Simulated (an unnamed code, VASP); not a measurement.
# Sn2Ir: VASP beside the unnamed code, part 2 of 2

Wanted: the spread between two codes on one cell, functional and k mesh. The cell is taken from a series of VASP runs on this material, whose earlier steps may have relaxed, scaled or displaced it; both programs get it as it stands.

VASP 6.6.1 and the unnamed code.

So far: Starting point; the unnamed code: relaxation of cell and atoms, r2SCAN with rVV10.

## Step 3: VASP: relaxation of cell and atoms, r2SCAN with rVV10

Level of this step: r2SCAN with rVV10; plane waves and PAW (Ir, Sn_d) (VASP).

The same cell, functional, mesh and smearing now go to VASP, with its own data sets and cutoff.

Lines of VASP's logs that name or quote its potential files are left out.

The input, INCAR:

```
SYSTEM = Sn2Ir
PREC = Accurate
ENCUT = 450
EDIFF = 1E-06
NELM = 100
ISMEAR = 1
SIGMA = 0.15
LREAL = .FALSE.
ALGO = Normal
METAGGA = R2SCAN
LUSE_VDW = .TRUE.
IVDW_NL = 2
BPARAM = 11.95
CPARAM = 0.0093
LASPH = .TRUE.
NBANDS = 24
LORBIT = 11
LWAVE = .FALSE.
LCHARG = .FALSE.
KPAR = 4
IBRION = 2
NSW = 50
ISIF = 3
EDIFFG = -0.006
```

The input, POSCAR:

```
Sn2Ir
1.0
    0.0000000000      3.1777653907      3.1777653907
    3.1777653907      0.0000000000      3.1777653907
    3.1777653907      3.1777653907      0.0000000000
Ir Sn
1 2
Direct
    0.0000000000      0.0000000000      0.0000000000
    0.7500000000      0.7500000000      0.7500000000
    0.2500000000      0.2500000000      0.2500000000
```

The input, KPOINTS:

```
Automatic mesh
0
Gamma
10 10 10
0 0 0
```

PAW data sets: Ir and Sn_d (PBE family, release 64).

Launch:

```
> mpirun -np 4 vasp_std
```

Numbers of over 12 decimals in the logs are rounded to 6 here.

The log of the run:

```text
[banner, memory and clock lines left out]
running    4 mpi-ranks, on    1 nodes
 distrk:  each k-point on    1 cores,    4 groups
 distr:  one band on    1 cores,    1 groups

 POSCAR found type information on POSCAR IrSn
 POSCAR found :  2 types and       3 ions
|                                                                             |
|               ----> ADVICE to this user running VASP <----                  |
|                                                                             |
|     You have switched on vdW-DFT.                                           |
|     This routine was written and supplied by Jiri Klimes. We recommend      |
|     that you carefully read and cite the following publications:            |
|       J. Klimes, D.R. Bowler, A. Michelides                                 |
|          J. Phys.: Cond Matt. 22 022201 (2010)                              |
|       J. Klimes, D.R. Bowler, A. Michelides                                 |
|          Phys. Rev. B. 83, 195131 (2011)                                    |
|     and references therein.                                                 |
|                                                                             |

|                                                                             |
|               ----> ADVICE to this user running VASP <----                  |
|                                                                             |
|     You enforced a specific xc type in the INCAR file but a different       |
|     [... a line on the potential file left out ...]
|     I HOPE YOU KNOW WHAT YOU ARE DOING!                                     |
|                                                                             |

 LDA part: xc-table for (None), standard interpolation
 POSCAR, INCAR and KPOINTS ok, starting setup
 FFT: planning ... GRIDC
 FFT: planning ... GRID_SOFT
 FFT: planning ... GRID
 WAVECAR not read
 entering main loop
       N       E                     dE             d eps       ncg     rms          rms(c)
Total rVV10 correction in eV:      0.8737100    41.5464171
Total rVV10 correction in eV:      0.8737100    41.5464171
Total rVV10 correction in eV:      0.8737100    41.5464171
Total rVV10 correction in eV:      0.8737100    41.5464171
DAV:   1     0.247709768976E+03    0.24771E+03   -0.17413E+04  2304   0.220E+03
DAV:   2    -0.717550686977E+02   -0.31946E+03   -0.31099E+03  2256   0.536E+02
DAV:   3    -0.107342756654E+03   -0.35588E+02   -0.35169E+02  2808   0.171E+02
DAV:   4    -0.108388292194E+03   -0.10455E+01   -0.10446E+01  2544   0.331E+01
DAV:   5    -0.108423524162E+03   -0.35232E-01   -0.35231E-01  3336   0.564E+00    0.102E+01
Total rVV10 correction in eV:      0.8621820    41.5464171
Total rVV10 correction in eV:      0.8621820    41.5464171
Total rVV10 correction in eV:      0.8621820    41.5464171
Total rVV10 correction in eV:      0.8621820    41.5464171
DAV:   6    -0.102007608399E+03    0.64159E+01   -0.24061E+00  2608   0.219E+01    0.371E+00
Total rVV10 correction in eV:      0.8656698    41.5464171
Total rVV10 correction in eV:      0.8656698    41.5464171
Total rVV10 correction in eV:      0.8656698    41.5464171
Total rVV10 correction in eV:      0.8656698    41.5464171
DAV:   7    -0.101937301709E+03    0.70307E-01   -0.43273E-01  3144   0.546E+00    0.308E+00
Total rVV10 correction in eV:      0.8661982    41.5464171
Total rVV10 correction in eV:      0.8661982    41.5464171
Total rVV10 correction in eV:      0.8661982    41.5464171
Total rVV10 correction in eV:      0.8661982    41.5464171
DAV:   8    -0.101926901501E+03    0.10400E-01   -0.53336E-02  2344   0.216E+00    0.745E-01
Total rVV10 correction in eV:      0.8666783    41.5464171
Total rVV10 correction in eV:      0.8666783    41.5464171
Total rVV10 correction in eV:      0.8666783    41.5464171
Total rVV10 correction in eV:      0.8666783    41.5464171
DAV:   9    -0.101923255632E+03    0.36459E-02   -0.29822E-02  3096   0.143E+00    0.265E-01
Total rVV10 correction in eV:      0.8675482    41.5464171
Total rVV10 correction in eV:      0.8675482    41.5464171
Total rVV10 correction in eV:      0.8675482    41.5464171
Total rVV10 correction in eV:      0.8675482    41.5464171
DAV:  10    -0.101923739321E+03   -0.48369E-03   -0.28620E-03  2736   0.525E-01    0.706E-02
Total rVV10 correction in eV:      0.8677148    41.5464171
Total rVV10 correction in eV:      0.8677148    41.5464171
Total rVV10 correction in eV:      0.8677148    41.5464171
Total rVV10 correction in eV:      0.8677148    41.5464171
DAV:  11    -0.101923764814E+03   -0.25493E-04   -0.36682E-04  2640   0.188E-01    0.352E-02
Total rVV10 correction in eV:      0.8678075    41.5464171
Total rVV10 correction in eV:      0.8678075    41.5464171
Total rVV10 correction in eV:      0.8678075    41.5464171
Total rVV10 correction in eV:      0.8678075    41.5464171
DAV:  12    -0.101923752773E+03    0.12040E-04   -0.77316E-05  2560   0.766E-02    0.137E-02
Total rVV10 correction in eV:      0.8678092    41.5464171
Total rVV10 correction in eV:      0.8678092    41.5464171
Total rVV10 correction in eV:      0.8678092    41.5464171
Total rVV10 correction in eV:      0.8678092    41.5464171
DAV:  13    -0.101923751724E+03    0.10488E-05   -0.64878E-06  2504   0.180E-02    0.342E-03
Total rVV10 correction in eV:      0.8677964    41.5464171
Total rVV10 correction in eV:      0.8677964    41.5464171
Total rVV10 correction in eV:      0.8677964    41.5464171
Total rVV10 correction in eV:      0.8677964    41.5464171
DAV:  14    -0.101923751440E+03    0.28473E-06   -0.71817E-07  1288   0.106E-02
Total rVV10 correction in eV:      0.8677977    41.5464171
Total rVV10 correction in eV:      0.8677977    41.5464171
Total rVV10 correction in eV:      0.8677977    41.5464171
Total rVV10 correction in eV:      0.8677977    41.5464171
Total rVV10 correction in eV:      0.8677955    41.5464171
Total rVV10 correction in eV:      0.8677955    41.5464171
Total rVV10 correction in eV:      0.8677955    41.5464171
Total rVV10 correction in eV:      0.8677955    41.5464171
   1 F= -.10192375E+03 E0= -.10192296E+03  d E =-.101924E+03
 curvature:   0.00 expect dE= 0.000E+00 dE for cont linesearch  0.000E+00
 trial: gam= 0.00000 g(F)=  0.483E-43 g(S)=  0.347E-07 ort = 0.000E+00 (trialstep = 0.100E+01)
 search vector abs. value=  0.348E-07
 reached required accuracy - stopping structural energy minimisation
```

Hardware: 4 MPI ranks of Intel Xeon 6975P-C (Granite Rapids), shared host.

From OUTCAR (step 3):

```text
ion  position               nearest neighbor table
   1  0.000  0.000  0.000-   2 2.75   3 2.75   2 2.75   2 2.75   2 2.75   3 2.75   3 2.75   3 2.75

  LATTYP: Found a face centered cubic cell.
 ALAT       =     6.3555307814

 Subroutine GETGRP returns: Found 48 space group operations
 (whereof 48 operations were pure point group operations)

The static configuration has the point symmetry O_h .

 Found     47 irreducible k-points:

   k-points           NKPTS =     47   k-points in BZ     NKDIM =     47   number of bands    NBANDS=     24

   dimension x,y,z NGX =    32 NGY =   32 NGZ =   32
   dimension x,y,z NGXF=    64 NGYF=   64 NGZF=   64

   ENCUT  =  450.0 eV  33.07 Ry    5.75 a.u.   7.77  7.77  7.77*2*pi/ulx,y,z

   NELECT =      37.0000    total number of electrons

 k-points in reciprocal lattice and weights: Automatic mesh
   0.00000000  0.00000000  0.00000000       0.001
   0.10000000  0.00000000  0.00000000       0.008
   0.20000000  0.00000000  0.00000000       0.008
   0.30000000  0.00000000  0.00000000       0.008
   0.40000000  0.00000000  0.00000000       0.008
   0.50000000  0.00000000  0.00000000       0.004
   0.10000000  0.10000000  0.00000000       0.006
   0.20000000  0.10000000  0.00000000       0.024
   0.30000000  0.10000000  0.00000000       0.024
[...]
-0.30000000  0.40000000  0.20000000       0.024
  -0.30000000  0.50000000  0.20000000       0.012

 average (electrostatic) potential at core
       1 -53.9271       2-103.5953       3-103.5953

 E-fermi :   8.7845

 k-point     1 :       0.0000    0.0000    0.0000
  band No.  band energies     occupation
    ...
     13       4.2045      2.00000
     14       4.2045      2.00000
     15       6.5036      2.00000
     16       6.5036      2.00000
     17       6.8280      2.00000
     18      12.5299      0.00000
     19      12.5299      0.00000
     20      12.5299      0.00000
     21      12.9274      0.00000
     22      12.9274      0.00000
    ...

 k-point     2 :       0.1000    0.0000    0.0000
  band No.  band energies     occupation
    ...
     13       4.2716      2.00000
     14       4.2716      2.00000
     15       6.4561      2.00000
     16       6.4561      2.00000
     17       7.3481      2.00000
     18      10.7709     -0.00000
     19      11.7918      0.00000
     20      11.7918      0.00000
     21      13.0576      0.00000
     22      13.1957      0.00000
    ...

 k-point     3 :       0.2000    0.0000    0.0000
  band No.  band energies     occupation
    ...
     13       4.4494      2.00000
     14       4.4495      2.00000
     15       6.3628      2.00000
     16       6.3628      2.00000
     17       8.0862      2.00000
     18       9.1582     -0.00241
     19      10.8065     -0.00000
     20      10.8066     -0.00000
     21      12.5026      0.00000
     22      13.2223      0.00000
    ...

  Total        0.0008487      0.0008487      0.0008487     -0.0000000      0.0000000     -0.0000000
  in kB        0.0211861      0.0211861      0.0211861     -0.0000000      0.0000000     -0.0000000
  external PRESSURE =       0.0211861 kB  Pullay stress =       0.0000000 kB

  energy-cutoff  :      450.00
  volume of cell :       64.18
      direct lattice vectors                 reciprocal lattice vectors
     0.000000000  3.177765391  3.177765391    -0.157343271  0.157343271  0.157343271
     3.177765391  0.000000000  3.177765391     0.157343271 -0.157343271  0.157343271
     3.177765391  3.177765391  0.000000000     0.157343271  0.157343271 -0.157343271

 POSITION                                       TOTAL-FORCE (eV/Angst)
 -----------------------------------------------------------------------------------
      0.00000      0.00000      0.00000         0.000000     -0.000000     -0.000000
      4.76665      4.76665      4.76665        -0.000000     -0.000000     -0.000000
      1.58888      1.58888      1.58888        -0.000000      0.000000      0.000000
 -----------------------------------------------------------------------------------
    total drift:                               -0.000000     -0.000000      0.000000

  FREE ENERGIE OF THE ION-ELECTRON SYSTEM (eV)
  ---------------------------------------------------
  free  energy   TOTEN  =      -101.9237514397 eV

  energy  without entropy=     -101.9213910071  energy(sigma->0) =     -101.92296463

 reached required accuracy - stopping structural energy minimisation

 total charge
# of ion       s       p       d       tot
------------------------------------------
    1        0.663   0.572   7.236   8.471
    2        1.090   1.189  10.061  12.340
    3        1.090   1.189  10.061  12.340
--------------------------------------------------
tot          2.843   2.950  27.358  33.151

[... 3 further parts left out ...]
```

CONTCAR:

```
Sn2Ir
   1.00000000000000
     0.0000000000000000    3.1777653906999999    3.1777653906999999
     3.1777653906999999    0.0000000000000000    3.1777653906999999
     3.1777653906999999    3.1777653906999999    0.0000000000000000
  Ir              Sn
     1     2
Direct
     0.0000000000000000    0.0000000000000000    0.0000000000000000
     0.7500000000000000    0.7500000000000000    0.7500000000000000
     0.2500000000000000    0.2500000000000000    0.2500000000000000
```

This run has no spin polarisation. Its electron count is odd, so without a moment it is a metal by construction.

## Step 4: Side by side

Known differences besides the potentials themselves: VASP keeps PBE cores, the unnamed code makes them for the functional; both relaxations stop at a tolerance, which leaves soft axes loose, and VASP keeps its plane-wave basis; the data sets hold 45 valence electrons in the unnamed code (default PAW (the set named soft_2) files) and 37 in VASP; the cutoff is 500 eV in the unnamed code and 450 eV in VASP; the unnamed code adds a Pulay correction to the stress that steers its cell, VASP none. Total energies have different zeros and are not compared.

The two programs side by side:

```
                                         quantity  unnamed  VASP  difference
                                      volume (Å³)   63.85  64.18     -0.51 %
edge a after relaxation, in the typed setting (Å)   4.486  4.494     -0.17 %
```

The walks stopped with -0.01 GPa left in the unnamed code and 0.00 GPa in VASP; each walk ends within a tolerance, so the volume difference is uncertain by about these residues over the bulk modulus, most in soft cells.

## Step 5: Outcome

| Quantity | Value |
| --- | --- |
| difference in volume (relaxation of cell and atoms, r2SCAN with rVV10) | -0.51 % |

**Reading.** The difference in volume is -0.51 % (relaxation of cell and atoms, r2SCAN with rVV10), within the 1.2 % picked in this series as the mark of a large difference, as far as the stopping tolerances let one tell. Such differences can come from data sets, numerical settings and the points named under the comparisons, not from the functional's error against experiment.

[Lines on the potential files, build, host, timing and source positions are cut from VASP's logs without a mark.]

[Logs are printed without paths, hosts, clocks, repeated set-up lines and the standing remarks that a program may print on its own settings, such as how far it seeks lower states.]

[Hosts, paths, dates, database ids (printed as entryN), source tags and the programs' standing remarks are cut or masked in the printed files.]
